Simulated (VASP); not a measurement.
# KCaF3 (P4/mmm) in VASP: notebook

Runs on KCaF3. Level: PBEsol. Tasks: single point.

Everything below comes from runs of VASP 6.6.1. Logs are shortened: lines on timing, memory, paths and dates and some standing lists are left out, and cuts for length are marked.

## 1. The cell of the first run

Symmetry: P4/mmm, No. 123, tetragonal system. Conventional cell: a = 4.616 Å, b = 4.616 Å, c = 4.415 Å, α = 90.00°, β = 90.00°, γ = 90.00°. Within 4.2 Å of K (site symmetry 4/mmm) lie 12 F at 3.19 to 3.26 Å and 8 Ca at 3.94 Å. Within 2.9 Å of Ca (site symmetry 4/mmm) lie 6 F at 2.21 to 2.31 Å. F (site symmetry mmm) has 2 Ca at 2.31 Å and 4 K at 3.19 Å and 8 F at 3.19 to 3.26 Å within 3.3 Å. Within 2.9 Å of F (site symmetry 4/mmm) lie 2 Ca at 2.21 Å.

## 2. Single point, PBEsol (strain +0.030 along x and y, -0.015 along z)

Contents of INCAR:

```
PREC = Accurate
ENCUT = 520
EDIFF = 1E-6
ISMEAR = 0
SIGMA = 0.05
LREAL = F
LASPH = T
NELM = 80
ALGO = Normal
ISIF = 2
LWAVE = F
LCHARG = F
GGA = PS
NBANDS = 28
```

Contents of KPOINTS:

```
Automatic mesh
0
Gamma
  6 6 6
```

Contents of POSCAR:

```
KCaF3
1.0
    4.6161777800      0.0000000000      0.0000000000
    0.0000000000      4.6161777800      0.0000000000
    0.0000000000      0.0000000000      4.4145001100
K Ca F
1 1 3
Direct
    0.5000000000      0.5000000000      0.5000000000
    0.0000000000      0.0000000000      0.0000000000
    0.0000000000      0.5000000000      0.0000000000
    0.0000000000      0.0000000000      0.5000000000
    0.5000000000      0.0000000000      0.0000000000
```

Potentials or basis: VASP PAW PBE potentials, release 64 (K_sv, Ca_sv, F).

Started as:

```sh
$ cat potpaw_PBE.64/K_sv/POTCAR potpaw_PBE.64/Ca_sv/POTCAR potpaw_PBE.64/F/POTCAR > POTCAR
$ mpirun -np 1 vasp_std > vasp.out
```

OUTCAR:

```text
PREC = Accurate
   ENCUT = 520
   EDIFF = 1E-6
   ISMEAR = 0
   LREAL = F
   LASPH = T
   NELM = 80
   ISIF = 2
   GGA = PS

 ion  position               nearest neighbor table
   1  0.500  0.500  0.500-
   2  0.000  0.000  0.000-   4 2.21   4 2.21   5 2.31   3 2.31   3 2.31   5 2.31
   3  0.000  0.500  0.000-   2 2.31   2 2.31
   4  0.000  0.000  0.500-   2 2.21   2 2.21
   5  0.500  0.000  0.000-   2 2.31   2 2.31

  LATTYP: Found a simple tetragonal cell.
 ALAT       =     4.6161777800
 C/A-ratio  =     0.9563106796

  Lattice vectors:

 A1 = (   4.6161777800,   0.0000000000,   0.0000000000)
 A2 = (   0.0000000000,   4.6161777800,   0.0000000000)
 A3 = (   0.0000000000,   0.0000000000,   4.4145001100)

Analysis of symmetry for initial positions (statically):
=====================================================================
 Subroutine PRICEL returns:
 Original cell was already a primitive cell.

 Routine SETGRP: Setting up the symmetry group for a
 simple tetragonal supercell.

 Subroutine GETGRP returns: Found 16 space group operations
 (whereof 16 operations were pure point group operations)
 out of a pool of 16 trial point group operations.

The static configuration has the point symmetry D_4h.

Analysis of symmetry for dynamics (positions and initial velocities):
=====================================================================
 Subroutine PRICEL returns:
 Original cell was already a primitive cell.

 Routine SETGRP: Setting up the symmetry group for a
 simple tetragonal supercell.

 Subroutine GETGRP returns: Found 16 space group operations
 (whereof 16 operations were pure point group operations)
 out of a pool of 16 trial point group operations.

The dynamic configuration has the point symmetry D_4h.

 Subroutine INISYM returns: Found 16 space group operations
 (whereof 16 operations are pure point group operations),
 and found     1 'primitive' translations

----------------------------------------------------------------------------------------

                                     Primitive cell

  volume of cell :      94.0690

  direct lattice vectors                    reciprocal lattice vectors
     4.616177780  0.000000000  0.000000000     0.216629438  0.000000000  0.000000000
[... 86 lines left out ...]
   ISPIN  =      1    spin polarized calculation?
   LNONCOLLINEAR =      F non collinear calculations
   LSORBIT =      F    spin-orbit coupling
   LASPH  =      T    aspherical Exc in radial PAW
   ENCUT  =  520.0 eV  38.22 Ry    6.18 a.u.   8.58  8.58  8.21*2*pi/ulx,y,z
   NELM   =     80;   NELMIN=  2; NELMDL= -5     # of ELM steps
   EDIFF  = 0.1E-05   stopping-criterion for ELM
   LREAL  =      F    real-space projection
   EDIFFG = 0.1E-04   stopping-criterion for IOM
   NSW    =      0    number of steps for IOM
   IBRION =     -1    ionic relax: 0-MD 1-quasi-New 2-CG
   NFREE  =      0    steps in history (QN), initial steepest desc. (CG)
   ISIF   =      2    stress and relaxation
   ISYM   =      2    0-nonsym 1-usesym 2-fastsym
   POTIM  = 0.5000    time-step for ionic-motion
   TEBEG  =    0.0;   TEEND  =   0.0 temperature during run
   PSTRESS=    0.0 pullay stress
   NELECT =      40.0000    total number of electrons
   NUPDOWN=      -1.0000    fix difference up-down
   EMIN   =  10.00;   EMAX   =-10.00  energy-range for DOS
   EFERMI =   0.00;   METHOD = LEGACY
   ISMEAR =     0;   SIGMA  =   0.05  broadening in eV -4-tet -1-fermi 0-gaus
   EFERMI_NEDOS =   21; number of points for ismear=-14 and -15
   IALGO  =     38    algorithm
   IMIX   =      4    mixing-type and parameters
     AMIX     =   0.40;   BMIX     =  1.00
     AMIX_MAG =   1.60;   BMIX_MAG =  1.00
  volume/ion in A,a.u.               =      18.81       126.96
  Fermi-wavevector in a.u.,A,eV,Ry     =   1.231060  2.326367 20.619756  1.515509
  Thomas-Fermi vector in A             =   2.365885
   LORBIT       =      0    0 simple, 1 ext, 2 COOP (PROOUT), +10 PAW based schemes
   GGA     = PS    functional components
   LHFCALC =     F    Hartree Fock is set to
   AEXX    =    0.0000 exact exchange contribution
   IVDW    =     0    specifies the selected vdW correction
   LEPSILON=     F    determine dielectric tensor
   LRPA    =     F    only Hartree local field effects (RPA)
 non-spin polarized calculation
 Gauss-broadening in eV      SIGMA  =   0.05
  energy-cutoff  :      520.00
  volume of cell :       94.07
 maximum number of plane-waves:      2560
 NGX is ok and might be reduce to    36
   NGX = 17   NGY = 17   NGZ = 17

 number of electron      40.0000027 magnetization

 Free energy of the ion-electron system (eV)
  ---------------------------------------------------
  ext. energy  EPLUGINS =         0.00000000
  ---------------------------------------------------
  free energy    TOTEN  =       -26.16324776 eV

  energy without entropy =      -26.16324776  energy(sigma->0) =      -26.16324776

 E-fermi :  -2.4989     XC(G=0):  -8.4185

 val. band max:       -2.7982571914   @ k =   0.5000   0.5000   0.5000
 cond. band min:       3.0209741211   @ k =   0.0000   0.0000   0.0000
 fundamental gap:      5.8192313124
 Fermi energy:        -2.4988717514

 k-point     1 :       0.0000    0.0000    0.0000
  band No.  band energies     occupation
      1     -38.3694      2.00000
      2     -29.4801      2.00000
      3     -21.9479      2.00000
      4     -21.7152      2.00000
      5     -21.6579      2.00000
      6     -19.6010      2.00000
[... 733 lines left out ...]
     27       7.8023      0.00000
     28       8.4287      0.00000

 [... further k-points ...]
[... 5 lines left out ...]
  --------------------------------------------------------------------------------------
  -------------------------------------------------------------------------------------
  Total       -2.8471121     -2.8471121     -0.9046967      0.0000000     -0.0000000      0.0000000
  in kB      -48.4918290    -48.4918290    -15.4087365      0.0000000     -0.0000000      0.0000000
  external PRESSURE =     -37.4641315 kB  Pullay stress =       0.0000000 kB

 VOLUME and BASIS-vectors are now :
 -----------------------------------------------------------------------------
  energy-cutoff  :      520.00
  volume of cell :       94.07
      direct lattice vectors                 reciprocal lattice vectors
     4.616177780  0.000000000  0.000000000     0.216629438  0.000000000  0.000000000
     0.000000000  4.616177780  0.000000000     0.000000000  0.216629438  0.000000000
     0.000000000  0.000000000  4.414500110     0.000000000  0.000000000  0.226526215

 POSITION                                       TOTAL-FORCE (eV/Angst)
 -----------------------------------------------------------------------------------
      2.30809      2.30809      2.20725         0.000000      0.000000      0.000000
      0.00000      0.00000      0.00000         0.000000      0.000000      0.000000
      0.00000      2.30809      0.00000         0.000000      0.000000      0.000000
      0.00000      0.00000      2.20725         0.000000      0.000000      0.000000
      2.30809      0.00000      0.00000         0.000000      0.000000      0.000000
 -----------------------------------------------------------------------------------
    total drift:                                0.000000      0.000000     -0.000000

  FREE ENERGIE OF THE ION-ELECTRON SYSTEM (eV)
  ---------------------------------------------------
  free  energy   TOTEN  =       -26.1632477640 eV

  energy  without entropy=      -26.1632477640  energy(sigma->0) =      -26.16324776
```

stdout:

```text
POSCAR found type information on POSCAR K CaF
 POSCAR found :  3 types and       5 ions
 scaLAPACK will be used
 -----------------------------------------------------------------------------
|                                                                             |
|                                                                             |
|     You enforced a specific xc type in the INCAR file but a different       |
|     I HOPE YOU KNOW WHAT YOU ARE DOING!                                     |
|                                                                             |
 -----------------------------------------------------------------------------

 LDA part: xc-table for (Slater+PW92), standard interpolation
 POSCAR, INCAR and KPOINTS ok, starting setup
 FFT: planning ... GRIDC
 FFT: planning ... GRID_SOFT
 FFT: planning ... GRID
 WAVECAR not read
 entering main loop
```

It took 2.2 min on 1 thread of Intel Xeon Platinum 8375C at 2.90GHz (Ice Lake), shared host; peak memory 0.26 GiB.

What came out:

```yaml
Free_energy: -26.1632 eV
Pressure: -3.7 GPa
Band_gap_on_the_k_mesh: 5.82 eV (least direct gap 6.01 eV)
```

Stress tensor (GPa, compression positive):
```
-4.85  0.00  0.00
 0.00 -4.85  0.00
 0.00  0.00 -1.54
```

Caveat: the cell differs from its parent crystal (strain +0.030 along x and y, -0.015 along z); the stress differs between the axes, so the cell is off its rest shape; the PAW data sets were made with another functional, which shifts forces and pressure a little.

## 3. Single point, PBEsol (strain +0.030 along x and y, +0.000 along z)

Contents of INCAR:

```
SYSTEM = KCaF3
ALGO = Normal
EDIFF = 1E-7
ENCUT = 520
GGA = PS
ISIF = 2
ISMEAR = 0
LASPH = .True.
LCHARG = .True.
LELF = .True.
LREAL = .False.
LVHAR = .True.
LWAVE = .False.
NBANDS = 28
NELM = 100
PREC = Accurate
SIGMA = 0.05
```

Contents of KPOINTS:

```
k-points
0
Gamma
  6 6 6
  0 0 0
```

POSCAR: that of step 2 with these lines changed.

```diff
@@ -4,3 +4,3 @@
     0.0000000000      4.6161777800      0.0000000000
-    0.0000000000      0.0000000000      4.4145001100
+    0.0000000000      0.0000000000      4.4817260000
 K Ca F
```

Potentials or basis: VASP PAW PBE potentials, release 64 (K_sv, Ca_sv, F).

Started as:

```sh
$ cat potpaw_PBE.64/K_sv/POTCAR potpaw_PBE.64/Ca_sv/POTCAR potpaw_PBE.64/F/POTCAR > POTCAR
$ mpirun -np 1 vasp_std > vasp.out
```

OUTCAR:

```text
SYSTEM = KCaF3
   EDIFF = 1E-7
   ENCUT = 520
   GGA = PS
   ISIF = 2
   ISMEAR = 0
   LASPH = .True.
   LREAL = .False.
   NELM = 100
   PREC = Accurate

 ion  position               nearest neighbor table
   1  0.500  0.500  0.500-
   2  0.000  0.000  0.000-   4 2.24   4 2.24   5 2.31   3 2.31   3 2.31   5 2.31
   3  0.000  0.500  0.000-   2 2.31   2 2.31
   4  0.000  0.000  0.500-   2 2.24   2 2.24
   5  0.500  0.000  0.000-   2 2.31   2 2.31

  LATTYP: Found a simple tetragonal cell.
 ALAT       =     4.6161777800
 C/A-ratio  =     0.9708737864

  Lattice vectors:

 A1 = (   4.6161777800,   0.0000000000,   0.0000000000)
 A2 = (   0.0000000000,   4.6161777800,   0.0000000000)
 A3 = (   0.0000000000,   0.0000000000,   4.4817260000)

Analysis of symmetry for initial positions (statically):
=====================================================================
 Subroutine PRICEL returns:
 Original cell was already a primitive cell.

 Routine SETGRP: Setting up the symmetry group for a
 simple tetragonal supercell.

 Subroutine GETGRP returns: Found 16 space group operations
 (whereof 16 operations were pure point group operations)
 out of a pool of 16 trial point group operations.

The static configuration has the point symmetry D_4h.

Analysis of symmetry for dynamics (positions and initial velocities):
=====================================================================
 Subroutine PRICEL returns:
 Original cell was already a primitive cell.

 Routine SETGRP: Setting up the symmetry group for a
 simple tetragonal supercell.

 Subroutine GETGRP returns: Found 16 space group operations
 (whereof 16 operations were pure point group operations)
[... 117 lines left out ...]
   TEBEG  =    0.0;   TEEND  =   0.0 temperature during run
   PSTRESS=    0.0 pullay stress
   NELECT =      40.0000    total number of electrons
   NUPDOWN=      -1.0000    fix difference up-down
   EMIN   =  10.00;   EMAX   =-10.00  energy-range for DOS
   EFERMI =   0.00;   METHOD = LEGACY
   ISMEAR =     0;   SIGMA  =   0.05  broadening in eV -4-tet -1-fermi 0-gaus
   EFERMI_NEDOS =   21; number of points for ismear=-14 and -15
   IALGO  =     38    algorithm
   IMIX   =      4    mixing-type and parameters
     AMIX     =   0.40;   BMIX     =  1.00
     AMIX_MAG =   1.60;   BMIX_MAG =  1.00
  volume/ion in A,a.u.               =      19.10       128.90
  Fermi-wavevector in a.u.,A,eV,Ry     =   1.224874  2.314676 20.413039  1.500316
  Thomas-Fermi vector in A             =   2.359933
   LORBIT       =      0    0 simple, 1 ext, 2 COOP (PROOUT), +10 PAW based schemes
   GGA     = PS    functional components
   LHFCALC =     F    Hartree Fock is set to
   AEXX    =    0.0000 exact exchange contribution
   IVDW    =     0    specifies the selected vdW correction
   LEPSILON=     F    determine dielectric tensor
   LRPA    =     F    only Hartree local field effects (RPA)
 non-spin polarized calculation
 Gauss-broadening in eV      SIGMA  =   0.05
  energy-cutoff  :      520.00
  volume of cell :       95.50
 maximum number of plane-waves:      2596
 NGX is ok and might be reduce to    36
   NGX = 17   NGY = 17   NGZ = 17

 number of electron      40.0000030 magnetization

 Free energy of the ion-electron system (eV)
  ---------------------------------------------------
  ext. energy  EPLUGINS =         0.00000000
  ---------------------------------------------------
  free energy    TOTEN  =       -26.14484567 eV

  energy without entropy =      -26.14484567  energy(sigma->0) =      -26.14484567

 E-fermi :  -2.6002     XC(G=0):  -8.3486

 val. band max:       -2.8452933925   @ k =   0.5000   0.5000   0.5000
 cond. band min:       2.9228361221   @ k =   0.0000   0.0000   0.0000
 fundamental gap:      5.7681295147
 Fermi energy:        -2.6002195900

 k-point     1 :       0.0000    0.0000    0.0000
  band No.  band energies     occupation
      1     -38.5083      2.00000
      2     -29.5662      2.00000
      3     -21.9250      2.00000
      4     -21.7636      2.00000
      5     -21.7123      2.00000
      6     -19.7144      2.00000
[... 733 lines left out ...]
     27       7.6795      0.00000
     28       8.2812      0.00000

 [... further k-points ...]
[... 5 lines left out ...]
  --------------------------------------------------------------------------------------
  -------------------------------------------------------------------------------------
  Total       -2.9810917     -2.9810917     -1.8054925      0.0000000     -0.0000000      0.0000000
  in kB      -50.0121540    -50.0121540    -30.2897666      0.0000000     -0.0000000      0.0000000
  external PRESSURE =     -43.4380248 kB  Pullay stress =       0.0000000 kB

 VOLUME and BASIS-vectors are now :
 -----------------------------------------------------------------------------
  energy-cutoff  :      520.00
  volume of cell :       95.50
      direct lattice vectors                 reciprocal lattice vectors
     4.616177780  0.000000000  0.000000000     0.216629438  0.000000000  0.000000000
     0.000000000  4.616177780  0.000000000     0.000000000  0.216629438  0.000000000
     0.000000000  0.000000000  4.481726000     0.000000000  0.000000000  0.223128322

 POSITION                                       TOTAL-FORCE (eV/Angst)
 -----------------------------------------------------------------------------------
      2.30809      2.30809      2.24086         0.000000      0.000000      0.000000
      0.00000      0.00000      0.00000         0.000000      0.000000      0.000000
      0.00000      2.30809      0.00000         0.000000      0.000000      0.000000
      0.00000      0.00000      2.24086         0.000000      0.000000      0.000000
      2.30809      0.00000      0.00000         0.000000      0.000000      0.000000
 -----------------------------------------------------------------------------------
    total drift:                                0.000000      0.000000     -0.000000

  FREE ENERGIE OF THE ION-ELECTRON SYSTEM (eV)
  ---------------------------------------------------
  free  energy   TOTEN  =       -26.1448456734 eV

  energy  without entropy=      -26.1448456734  energy(sigma->0) =      -26.14484567
```

stdout:

```text
POSCAR found type information on POSCAR K CaF
 POSCAR found :  3 types and       5 ions
 scaLAPACK will be used
 -----------------------------------------------------------------------------
|                                                                             |
|                                                                             |
|     You enforced a specific xc type in the INCAR file but a different       |
|     I HOPE YOU KNOW WHAT YOU ARE DOING!                                     |
|                                                                             |
 -----------------------------------------------------------------------------

 LDA part: xc-table for (Slater+PW92), standard interpolation
 POSCAR, INCAR and KPOINTS ok, starting setup
 FFT: planning ... GRIDC
 FFT: planning ... GRID_SOFT
 FFT: planning ... GRID
 WAVECAR not read
 entering main loop
```

Run time: 2.2 min. Hardware: 1 thread of Intel Xeon Platinum 8375C at 2.90GHz (Ice Lake), shared host; peak memory 0.26 GiB.

Results:

```yaml
Free_energy: -26.1448 eV
Pressure: -4.3 GPa
Band_gap_on_the_k_mesh: 5.77 eV (least direct gap 5.97 eV)
```

Caveat: the cell differs from its parent crystal (strain +0.030 along x and y, +0.000 along z); the PAW data sets were made with another functional, which shifts forces and pressure a little. A k mesh can miss the band edges.
